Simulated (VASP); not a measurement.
# YBRh3 (Pm-3m) in VASP: single point with r2SCAN

Aim: the single point of YBRh3 with r2SCAN.

Everything below comes from runs of VASP 6.6.1. Logs are shortened: lines on timing, memory, paths and dates and some standing lists are left out, and cuts for length are marked.

## 1. The cell of the first run

Symmetry: Pm-3m, No. 221, cubic system. Conventional cell: a = 4.175 Å, b = 4.175 Å, c = 4.175 Å, α = 90.00°, β = 90.00°, γ = 90.00°. Y (site symmetry m-3m) has 12 Rh at 2.95 Å and 8 B at 3.62 Å within 3.9 Å. Within 2.8 Å of B (site symmetry m-3m) lie 6 Rh at 2.09 Å. Rh (site symmetry 4/mmm) has 2 B at 2.09 Å within 2.8 Å.

## 2. Single point, r2SCAN

File POSCAR:

```
YBRh3
1.0
    4.1751790946      0.0000000000      0.0000000000
    0.0000000000      4.1751790946      0.0000000000
    0.0000000000      0.0000000000      4.1751790946
Y B Rh
1 1 3
Direct
    0.0000000000      0.0000000000      0.0000000000
    0.5000000000      0.5000000000      0.5000000000
    0.0000000000      0.5000000000      0.5000000000
    0.5000000000      0.5000000000      0.0000000000
    0.5000000000      0.0000000000      0.5000000000
```

File INCAR.step1:

```
PREC = Accurate
ENCUT = 520
ISMEAR = 0
SIGMA = 0.1
LREAL = F
LASPH = T
NELM = 100
NBANDS = 38
GGA = PE
ALGO = Normal
EDIFF = 1E-4
LWAVE = T
LCHARG = F
```

File INCAR.step2:

```
PREC = Accurate
ENCUT = 520
EDIFF = 1E-7
ISMEAR = 0
SIGMA = 0.1
LREAL = F
LASPH = T
NELM = 100
ALGO = Normal
ISIF = 2
LWAVE = F
LCHARG = F
METAGGA = R2SCAN
LMIXTAU = T
NBANDS = 38
ISTART = 1
```

File KPOINTS:

```
Automatic mesh
0
Gamma
  10 10 10
```

Potentials or basis: VASP PAW PBE potentials, release 64 (Y_sv, B, Rh_pv).

On the command line:

```sh
$ cat potpaw_PBE.64/Y_sv/POTCAR potpaw_PBE.64/B/POTCAR potpaw_PBE.64/Rh_pv/POTCAR > POTCAR
$ cp INCAR.step1 INCAR
$ mpirun -np 1 vasp_std > vasp.out
$ cp INCAR.step2 INCAR
$ mpirun -np 1 vasp_std > vasp.out
```

OUTCAR:

```text
PREC = Accurate
   ENCUT = 520
   EDIFF = 1E-7
   ISMEAR = 0
   LREAL = F
   LASPH = T
   NELM = 100
   ISIF = 2
   METAGGA = R2SCAN
   ISTART = 1

 ion  position               nearest neighbor table
   1  0.000  0.000  0.000-   3 2.95   4 2.95   5 2.95   3 2.95   5 2.95   3 2.95   4 2.95   3 2.95
                             4 2.95   5 2.95   5 2.95   4 2.95
   2  0.500  0.500  0.500-   3 2.09   4 2.09   5 2.09   4 2.09   5 2.09   3 2.09
   3  0.000  0.500  0.500-   2 2.09   2 2.09   4 2.95   5 2.95   1 2.95   4 2.95   1 2.95   5 2.95
                             1 2.95   1 2.95   4 2.95   5 2.95   4 2.95   5 2.95
   4  0.500  0.500  0.000-   2 2.09   2 2.09   3 2.95   5 2.95   1 2.95   3 2.95   5 2.95   1 2.95
                             5 2.95   5 2.95   1 2.95   3 2.95   3 2.95   1 2.95
   5  0.500  0.000  0.500-   2 2.09   2 2.09   3 2.95   4 2.95   1 2.95   4 2.95   1 2.95   3 2.95
                             4 2.95   4 2.95   1 2.95   3 2.95   1 2.95   3 2.95

  LATTYP: Found a simple cubic cell.
 ALAT       =     4.1751790946

  Lattice vectors:

 A1 = (   4.1751790946,   0.0000000000,   0.0000000000)
 A2 = (   0.0000000000,   4.1751790946,   0.0000000000)
 A3 = (   0.0000000000,   0.0000000000,   4.1751790946)

Analysis of symmetry for initial positions (statically):
=====================================================================
 Subroutine PRICEL returns:
 Original cell was already a primitive cell.

 Routine SETGRP: Setting up the symmetry group for a
 simple cubic supercell.

 Subroutine GETGRP returns: Found 48 space group operations
 (whereof 48 operations were pure point group operations)
 out of a pool of 48 trial point group operations.

The static configuration has the point symmetry O_h .

Analysis of symmetry for dynamics (positions and initial velocities):
=====================================================================
 Subroutine PRICEL returns:
 Original cell was already a primitive cell.

 Routine SETGRP: Setting up the symmetry group for a
 simple cubic supercell.

 Subroutine GETGRP returns: Found 48 space group operations
 (whereof 48 operations were pure point group operations)
 out of a pool of 48 trial point group operations.

The dynamic configuration has the point symmetry O_h .

 Subroutine INISYM returns: Found 48 space group operations
 (whereof 48 operations are pure point group operations),
 and found     1 'primitive' translations

----------------------------------------------------------------------------------------

                                     Primitive cell

  volume of cell :      72.7822
[... 100 lines left out ...]
   NFREE  =      0    steps in history (QN), initial steepest desc. (CG)
   ISIF   =      2    stress and relaxation
   ISYM   =      2    0-nonsym 1-usesym 2-fastsym
   POTIM  = 0.5000    time-step for ionic-motion
   TEBEG  =    0.0;   TEEND  =   0.0 temperature during run
   PSTRESS=    0.0 pullay stress
   NELECT =      59.0000    total number of electrons
   NUPDOWN=      -1.0000    fix difference up-down
   EMIN   =  10.00;   EMAX   =-10.00  energy-range for DOS
   EFERMI =   0.00;   METHOD = LEGACY
   ISMEAR =     0;   SIGMA  =   0.10  broadening in eV -4-tet -1-fermi 0-gaus
   EFERMI_NEDOS =   21; number of points for ismear=-14 and -15
   IALGO  =     38    algorithm
   IMIX   =      4    mixing-type and parameters
     AMIX     =   0.40;   BMIX     =  1.00
     AMIX_MAG =   1.60;   BMIX_MAG =  1.00
  volume/ion in A,a.u.               =      14.56        98.23
  Fermi-wavevector in a.u.,A,eV,Ry     =   1.526454  2.884580 31.702416  2.330062
  Thomas-Fermi vector in A             =   2.634485
   LORBIT       =      0    0 simple, 1 ext, 2 COOP (PROOUT), +10 PAW based schemes
   METAGGA = R2SCAN    functional components
   LHFCALC =     F    Hartree Fock is set to
   AEXX    =    0.0000 exact exchange contribution
   IVDW    =     0    specifies the selected vdW correction
   LEPSILON=     F    determine dielectric tensor
   LRPA    =     F    only Hartree local field effects (RPA)
 non-spin polarized calculation
 Gauss-broadening in eV      SIGMA  =   0.10
  energy-cutoff  :      520.00
  volume of cell :       72.78
 maximum number of plane-waves:      1988
 NGX is ok and might be reduce to    32
   NGX = 15   NGY = 15   NGZ = 15

 number of electron      58.9999995 magnetization

 Free energy of the ion-electron system (eV)
  ---------------------------------------------------
  ext. energy  EPLUGINS =         0.00000000
  ---------------------------------------------------
  free energy    TOTEN  =      -104.22038373 eV

  energy without entropy =     -104.20250467  energy(sigma->0) =     -104.21144420

 E-fermi :   8.3643     XC(G=0): -13.6553

 val. band max:        8.3618480626   @ k =   0.5000   0.3000   0.3000
 cond. band min:       8.3711869481   @ k =   0.5000   0.1000   0.1000
 fundamental gap:      0.0093388855
 Fermi energy:         8.3643175645

 k-point     1 :       0.0000    0.0000    0.0000
  band No.  band energies     occupation
      1     -39.4992      2.00000
      2     -39.4992      2.00000
      3     -39.4992      2.00000
      4     -38.9960      2.00000
      5     -38.9960      2.00000
      6     -38.9960      2.00000
[... 973 lines left out ...]
     37      13.8113      0.00000
     38      15.9540      0.00000

 [... further k-points ...]

------------------------ aborting loop because EDIFF is reached ----------------------------------------

  FORCE on cell =-STRESS in cart. coord.  units (eV):
  Direction    XX          YY          ZZ          XY          YZ          ZX
  --------------------------------------------------------------------------------------
  -------------------------------------------------------------------------------------
  Total        0.2005197      0.2005197      0.2005197      0.0000000      0.0000000      0.0000000
  in kB        4.4141021      4.4141021      4.4141021      0.0000000      0.0000000      0.0000000
  external PRESSURE =       4.4141021 kB  Pullay stress =       0.0000000 kB

 VOLUME and BASIS-vectors are now :
 -----------------------------------------------------------------------------
  energy-cutoff  :      520.00
  volume of cell :       72.78
      direct lattice vectors                 reciprocal lattice vectors
     4.175179095  0.000000000  0.000000000     0.239510684  0.000000000  0.000000000
     0.000000000  4.175179095  0.000000000     0.000000000  0.239510684  0.000000000
     0.000000000  0.000000000  4.175179095     0.000000000  0.000000000  0.239510684

 POSITION                                       TOTAL-FORCE (eV/Angst)
 -----------------------------------------------------------------------------------
      0.00000      0.00000      0.00000         0.000000      0.000000      0.000000
      2.08759      2.08759      2.08759         0.000000      0.000000      0.000000
      0.00000      2.08759      2.08759         0.000000      0.000000      0.000000
      2.08759      2.08759      0.00000         0.000000      0.000000      0.000000
      2.08759      0.00000      2.08759         0.000000      0.000000      0.000000
 -----------------------------------------------------------------------------------
    total drift:                                0.000000     -0.000000     -0.000000

  FREE ENERGIE OF THE ION-ELECTRON SYSTEM (eV)
  ---------------------------------------------------
  free  energy   TOTEN  =      -104.2203837349 eV

  energy  without entropy=     -104.2025046676  energy(sigma->0) =     -104.21144420
```

OUTCAR.step1:

```text
PREC = Accurate
   ENCUT = 520
   ISMEAR = 0
   LREAL = F
[... 1221 lines left out ...]
      2.08759      2.08759      2.08759         0.000000      0.000000      0.000000
      0.00000      2.08759      2.08759         0.000000      0.000000      0.000000
      2.08759      2.08759      0.00000         0.000000      0.000000      0.000000
      2.08759      0.00000      2.08759         0.000000      0.000000      0.000000
 -----------------------------------------------------------------------------------
    total drift:                                0.000000     -0.000000     -0.000000

  FREE ENERGIE OF THE ION-ELECTRON SYSTEM (eV)
  ---------------------------------------------------
  free  energy   TOTEN  =       -38.8097618031 eV

  energy  without entropy=      -38.7902099285  energy(sigma->0) =      -38.79998587
```

OSZICAR.step1:

```text
N       E                     dE             d eps       ncg     rms          rms(c)
DAV:   1     0.642910213900E+03    0.64291E+03   -0.35253E+04  4256   0.169E+03
DAV:   2    -0.158201562011E+02   -0.65873E+03   -0.64105E+03  4546   0.509E+02
DAV:   3    -0.408058920778E+02   -0.24986E+02   -0.24456E+02  5220   0.979E+01
DAV:   4    -0.416620403852E+02   -0.85615E+00   -0.85321E+00  5962   0.137E+01
DAV:   5    -0.416741468757E+02   -0.12106E-01   -0.12104E-01  5124   0.155E+00    0.431E+01
DAV:   6    -0.391571774794E+02    0.25170E+01   -0.12904E+01  4756   0.219E+01    0.185E+01
DAV:   7    -0.389590149747E+02    0.19816E+00   -0.31369E+00  4842   0.109E+01    0.174E+01
DAV:   8    -0.388104124985E+02    0.14860E+00   -0.83229E-01  5234   0.540E+00    0.447E+00
DAV:   9    -0.388115039437E+02   -0.10914E-02   -0.21935E-02  5038   0.793E-01    0.633E-01
DAV:  10    -0.388097388545E+02    0.17651E-02   -0.58882E-03  4702   0.418E-01    0.244E-01
DAV:  11    -0.388097886276E+02   -0.49773E-04   -0.12807E-03  4708   0.163E-01    0.235E-01
DAV:  12    -0.388097618031E+02    0.26824E-04   -0.13171E-04  3576   0.665E-02
   1 F= -.38809762E+02 E0= -.38799986E+02  d E =-.195519E-01
```

Run time: 9.7 min. Hardware: 1 thread of AMD EPYC 7R13 (Zen 3), shared host; peak memory 0.25 GiB.

What came out:

```yaml
Free_energy: -104.2204 eV
Pressure: 0.4 GPa
Band_gap_on_the_k_mesh: zero (an odd number of electrons rules out a gap without spin polarisation)
```

Levels at points of the mesh, in eV from the Fermi level:
| k point | band 26 | band 27 | band 28 | band 29 | band 30 | band 31 | band 32 | band 33 |
| --- | --- | --- | --- | --- | --- | --- | --- | --- |
| (0.00, 0.00, 0.00) | -0.71 | -0.71 | -0.71 | 0.26 | 0.32 | 0.32 | 0.32 | 3.98 |
| (0.50, 0.00, 0.00) | -1.51 | -1.28 | -1.28 | -0.80 | 0.32 | 2.00 | 2.00 | 3.44 |
| (0.50, 0.50, 0.00) | -2.34 | -1.49 | -1.16 | -1.02 | -0.50 | 1.64 | 1.64 | 3.39 |
| (0.50, 0.50, 0.50) | -1.39 | 0.12 | 0.12 | 0.12 | 1.56 | 1.56 | 1.56 | 2.39 |

Caveat: the PAW data sets were made with another functional, which shifts forces and pressure a little.
